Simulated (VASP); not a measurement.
# Sr3Mg (Fm-3m) in VASP: single point with PBEsol

Aim: the single point of Sr3Mg with PBEsol.

Everything below comes from runs of VASP 6.6.1. Logs are shortened: lines on timing, memory, paths and dates and some standing lists are left out, and cuts for length are marked.

### Step 1. Starting point

The structure is cubic, space group Fm-3m (No. 225). The conventional cell has a = 8.892 Å, b = 8.892 Å, c = 8.892 Å, α = 90.00°, β = 90.00°, γ = 90.00°. Around Sr (site symmetry m-3m) lie 8 Sr at 3.85 Å. Sr (site symmetry -43m) is surrounded by 4 Sr at 3.85 Å and 4 Mg at 3.85 Å. Around Mg (site symmetry m-3m) lie 8 Sr at 3.85 Å.

The cell comes from a database or a generator and needn't be the stable form of this composition.

### Step 2. Single point, PBEsol

The input, INCAR:

```
SYSTEM = Sr3Mg
PREC     = Accurate       ! precision mode
ENCUT    = 520            ! plane-wave cutoff, eV
EDIFF    = 1E-6           ! SCF threshold, eV
ISMEAR   = -1             ! smearing method
SIGMA    = 0.1            ! smearing width, eV
LREAL    = .FALSE.        ! projectors in reciprocal space
LASPH    = .TRUE.         ! aspherical terms in the spheres
NELM     = 60             ! most SCF steps
ALGO     = Normal         ! electronic algorithm
ISIF     = 2              ! what is computed and relaxed
LWAVE    = .FALSE.        ! write WAVECAR
LCHARG   = .TRUE.         ! write CHGCAR
GGA      = PS             ! functional
LELF     = .TRUE.         ! ELF
LVHAR    = .TRUE.       
NBANDS   = 24             ! bands
```

The input, KPOINTS:

```
Automatic mesh
0
G
  5 5 5
  0 0 0
```

The input, POSCAR:

```
Sr3Mg
1.0
    0.0000000000      4.4459280000      4.4459280000
    4.4459280000      0.0000000000      4.4459280000
    4.4459280000      4.4459280000      0.0000000000
Sr Mg
3 1
Direct
    0.5000000000      0.5000000000      0.5000000000
    0.7500000000      0.7500000000      0.7500000000
    0.2500000000      0.2500000000      0.2500000000
    0.0000000000      0.0000000000      0.0000000000
```

Potentials or basis: VASP PAW PBE potentials, release 64 (Sr_sv, Mg).

Command:

```sh
> cat potpaw_PBE.64/Sr_sv/POTCAR potpaw_PBE.64/Mg/POTCAR > POTCAR
> mpirun -np 1 vasp_std > vasp.out
```

OUTCAR:

```text
SYSTEM = Sr3Mg
   PREC = Accurate
   ENCUT = 520
   EDIFF = 1E-6
   ISMEAR = -1
   LREAL = .FALSE.
   LASPH = .TRUE.
   NELM = 60
   ISIF = 2
   GGA = PS

 ion  position               nearest neighbor table
   1  0.500  0.500  0.500-   3 3.85   3 3.85   3 3.85   2 3.85   3 3.85   2 3.85   2 3.85   2 3.85

   2  0.750  0.750  0.750-   1 3.85   1 3.85   1 3.85   1 3.85   4 3.85   4 3.85   4 3.85   4 3.85
                             3 4.45   3 4.45   3 4.45   3 4.45   3 4.45   3 4.45
   3  0.250  0.250  0.250-   4 3.85   4 3.85   4 3.85   1 3.85   4 3.85   1 3.85   1 3.85   1 3.85
                             2 4.45   2 4.45   2 4.45   2 4.45   2 4.45   2 4.45
   4  0.000  0.000  0.000-   2 3.85   2 3.85   2 3.85   2 3.85   3 3.85   3 3.85   3 3.85   3 3.85

  LATTYP: Found a face centered cubic cell.
 ALAT       =     8.8918560000

  Lattice vectors:

 A1 = (   0.0000000000,   4.4459280000,   4.4459280000)
 A2 = (   4.4459280000,   0.0000000000,   4.4459280000)
 A3 = (   4.4459280000,   4.4459280000,   0.0000000000)

Analysis of symmetry for initial positions (statically):
=====================================================================
 Subroutine PRICEL returns:
 Original cell was already a primitive cell.

 Routine SETGRP: Setting up the symmetry group for a
 face centered cubic supercell.

 Subroutine GETGRP returns: Found 48 space group operations
 (whereof 48 operations were pure point group operations)
 out of a pool of 48 trial point group operations.

The static configuration has the point symmetry O_h .

Analysis of symmetry for dynamics (positions and initial velocities):
=====================================================================
 Subroutine PRICEL returns:
 Original cell was already a primitive cell.

 Routine SETGRP: Setting up the symmetry group for a
 face centered cubic supercell.

 Subroutine GETGRP returns: Found 48 space group operations
 (whereof 48 operations were pure point group operations)
 out of a pool of 48 trial point group operations.

The dynamic configuration has the point symmetry O_h .

 Subroutine INISYM returns: Found 48 space group operations
 (whereof 48 operations are pure point group operations),
 and found     1 'primitive' translations

----------------------------------------------------------------------------------------

                                     Primitive cell

  volume of cell :     175.7589

[... 75 lines left out ...]
   ENCUT  =  520.0 eV  38.22 Ry    6.18 a.u.  11.69 11.69 11.69*2*pi/ulx,y,z
   NELM   =     60;   NELMIN=  2; NELMDL= -5     # of ELM steps
   EDIFF  = 0.1E-05   stopping-criterion for ELM
   LREAL  =      F    real-space projection
   EDIFFG = 0.1E-04   stopping-criterion for IOM
   NSW    =      0    number of steps for IOM
   IBRION =     -1    ionic relax: 0-MD 1-quasi-New 2-CG
   NFREE  =      0    steps in history (QN), initial steepest desc. (CG)
   ISIF   =      2    stress and relaxation
   ISYM   =      2    0-nonsym 1-usesym 2-fastsym
   POTIM  = 0.5000    time-step for ionic-motion
   TEBEG  =    0.0;   TEEND  =   0.0 temperature during run
   PSTRESS=    0.0 pullay stress
   NELECT =      32.0000    total number of electrons
   NUPDOWN=      -1.0000    fix difference up-down
   EMIN   =  10.00;   EMAX   =-10.00  energy-range for DOS
   EFERMI =   0.00;   METHOD = LEGACY
   ISMEAR =    -1;   SIGMA  =   0.10  broadening in eV -4-tet -1-fermi 0-gaus
   EFERMI_NEDOS =   21; number of points for ismear=-14 and -15
   IALGO  =     38    algorithm
   IMIX   =      4    mixing-type and parameters
     AMIX     =   0.40;   BMIX     =  1.00
     AMIX_MAG =   1.60;   BMIX_MAG =  1.00
  volume/ion in A,a.u.               =      43.94       296.52
  Fermi-wavevector in a.u.,A,eV,Ry     =   0.927867  1.753414 11.713762  0.860937
  Thomas-Fermi vector in A             =   2.053983
   LORBIT       =      0    0 simple, 1 ext, 2 COOP (PROOUT), +10 PAW based schemes
   GGA     = PS    functional components
   LHFCALC =     F    Hartree Fock is set to
   AEXX    =    0.0000 exact exchange contribution
   IVDW    =     0    specifies the selected vdW correction
   LEPSILON=     F    determine dielectric tensor
   LRPA    =     F    only Hartree local field effects (RPA)
 non-spin polarized calculation
  energy-cutoff  :      520.00
  volume of cell :      175.76
 maximum number of plane-waves:      4761
   NGX = 23   NGY = 23   NGZ = 23

 number of electron      32.0000000 magnetization

 Free energy of the ion-electron system (eV)
  ---------------------------------------------------
  ext. energy  EPLUGINS =         0.00000000
  ---------------------------------------------------
  free energy    TOTEN  =        -7.10503052 eV

  energy without entropy =       -6.91686416  energy(sigma->0) =       -7.01094734

 E-fermi :   1.7220     XC(G=0):  -7.8107

 val. band max:        1.7218409113   @ k =   0.0000   0.0000   0.0000
 cond. band min:       1.7256355619   @ k =   0.4000   0.2000   0.0000
 fundamental gap:      0.0037946507
 Fermi energy:         1.7219561361

 k-point     1 :       0.0000    0.0000    0.0000
  band No.  band energies     occupation
      1     -34.6546      2.00000
      2     -34.4739      2.00000
      3     -34.4694      2.00000
      4     -16.7261      2.00000
      5     -16.7261      2.00000
      6     -16.7261      2.00000
[... 259 lines left out ...]
     23       3.9922      0.00000
     24       4.5417      0.00000

------------------------ aborting loop because EDIFF is reached ----------------------------------------

  FORCE on cell =-STRESS in cart. coord.  units (eV):
  Direction    XX          YY          ZZ          XY          YZ          ZX
  --------------------------------------------------------------------------------------
  -------------------------------------------------------------------------------------
  Total       -0.6050598     -0.6050598     -0.6050598      0.0000000     -0.0000000     -0.0000000
  in kB       -5.5155854     -5.5155854     -5.5155854      0.0000000     -0.0000000     -0.0000000
  external PRESSURE =      -5.5155854 kB  Pullay stress =       0.0000000 kB

 VOLUME and BASIS-vectors are now :
 -----------------------------------------------------------------------------
  energy-cutoff  :      520.00
  volume of cell :      175.76
      direct lattice vectors                 reciprocal lattice vectors
     0.000000000  4.445928000  4.445928000    -0.112462460  0.112462460  0.112462460
     4.445928000  0.000000000  4.445928000     0.112462460 -0.112462460  0.112462460
     4.445928000  4.445928000  0.000000000     0.112462460  0.112462460 -0.112462460

 POSITION                                       TOTAL-FORCE (eV/Angst)
 -----------------------------------------------------------------------------------
      4.44593      4.44593      4.44593        -0.000000      0.000000     -0.000000
      6.66889      6.66889      6.66889         0.000000      0.000000      0.000000
      2.22296      2.22296      2.22296        -0.000000     -0.000000     -0.000000
      0.00000      0.00000      0.00000        -0.000000      0.000000     -0.000000
 -----------------------------------------------------------------------------------
    total drift:                               -0.000000     -0.000000     -0.000000

  FREE ENERGIE OF THE ION-ELECTRON SYSTEM (eV)
  ---------------------------------------------------
  free  energy   TOTEN  =        -7.1050305233 eV

  energy  without entropy=       -6.9168641582  energy(sigma->0) =       -7.01094734
```

stdout:

```text
POSCAR found type information on POSCAR SrMg
 POSCAR found :  2 types and       4 ions
 scaLAPACK will be used
 -----------------------------------------------------------------------------
|                                                                             |
|                                                                             |
|     You enforced a specific xc type in the INCAR file but a different       |
|     I HOPE YOU KNOW WHAT YOU ARE DOING!                                     |
|                                                                             |
 -----------------------------------------------------------------------------

 LDA part: xc-table for (Slater+PW92), standard interpolation
 POSCAR, INCAR and KPOINTS ok, starting setup
 FFT: planning ... GRIDC
 FFT: planning ... GRID_SOFT
 FFT: planning ... GRID
 WAVECAR not read
 entering main loop
```

Wall time 37 s (1 thread of AMD EPYC 7R13 (Zen 3), shared host); peak memory 0.29 GiB.

What came out:

```
Free energy            : -7.1050 eV
Pressure               : -0.6 GPa
Band gap on the k mesh : none (metal or under the smearing width)
```

Caveat: the PAW data sets were made with another functional, which shifts forces and pressure a little.
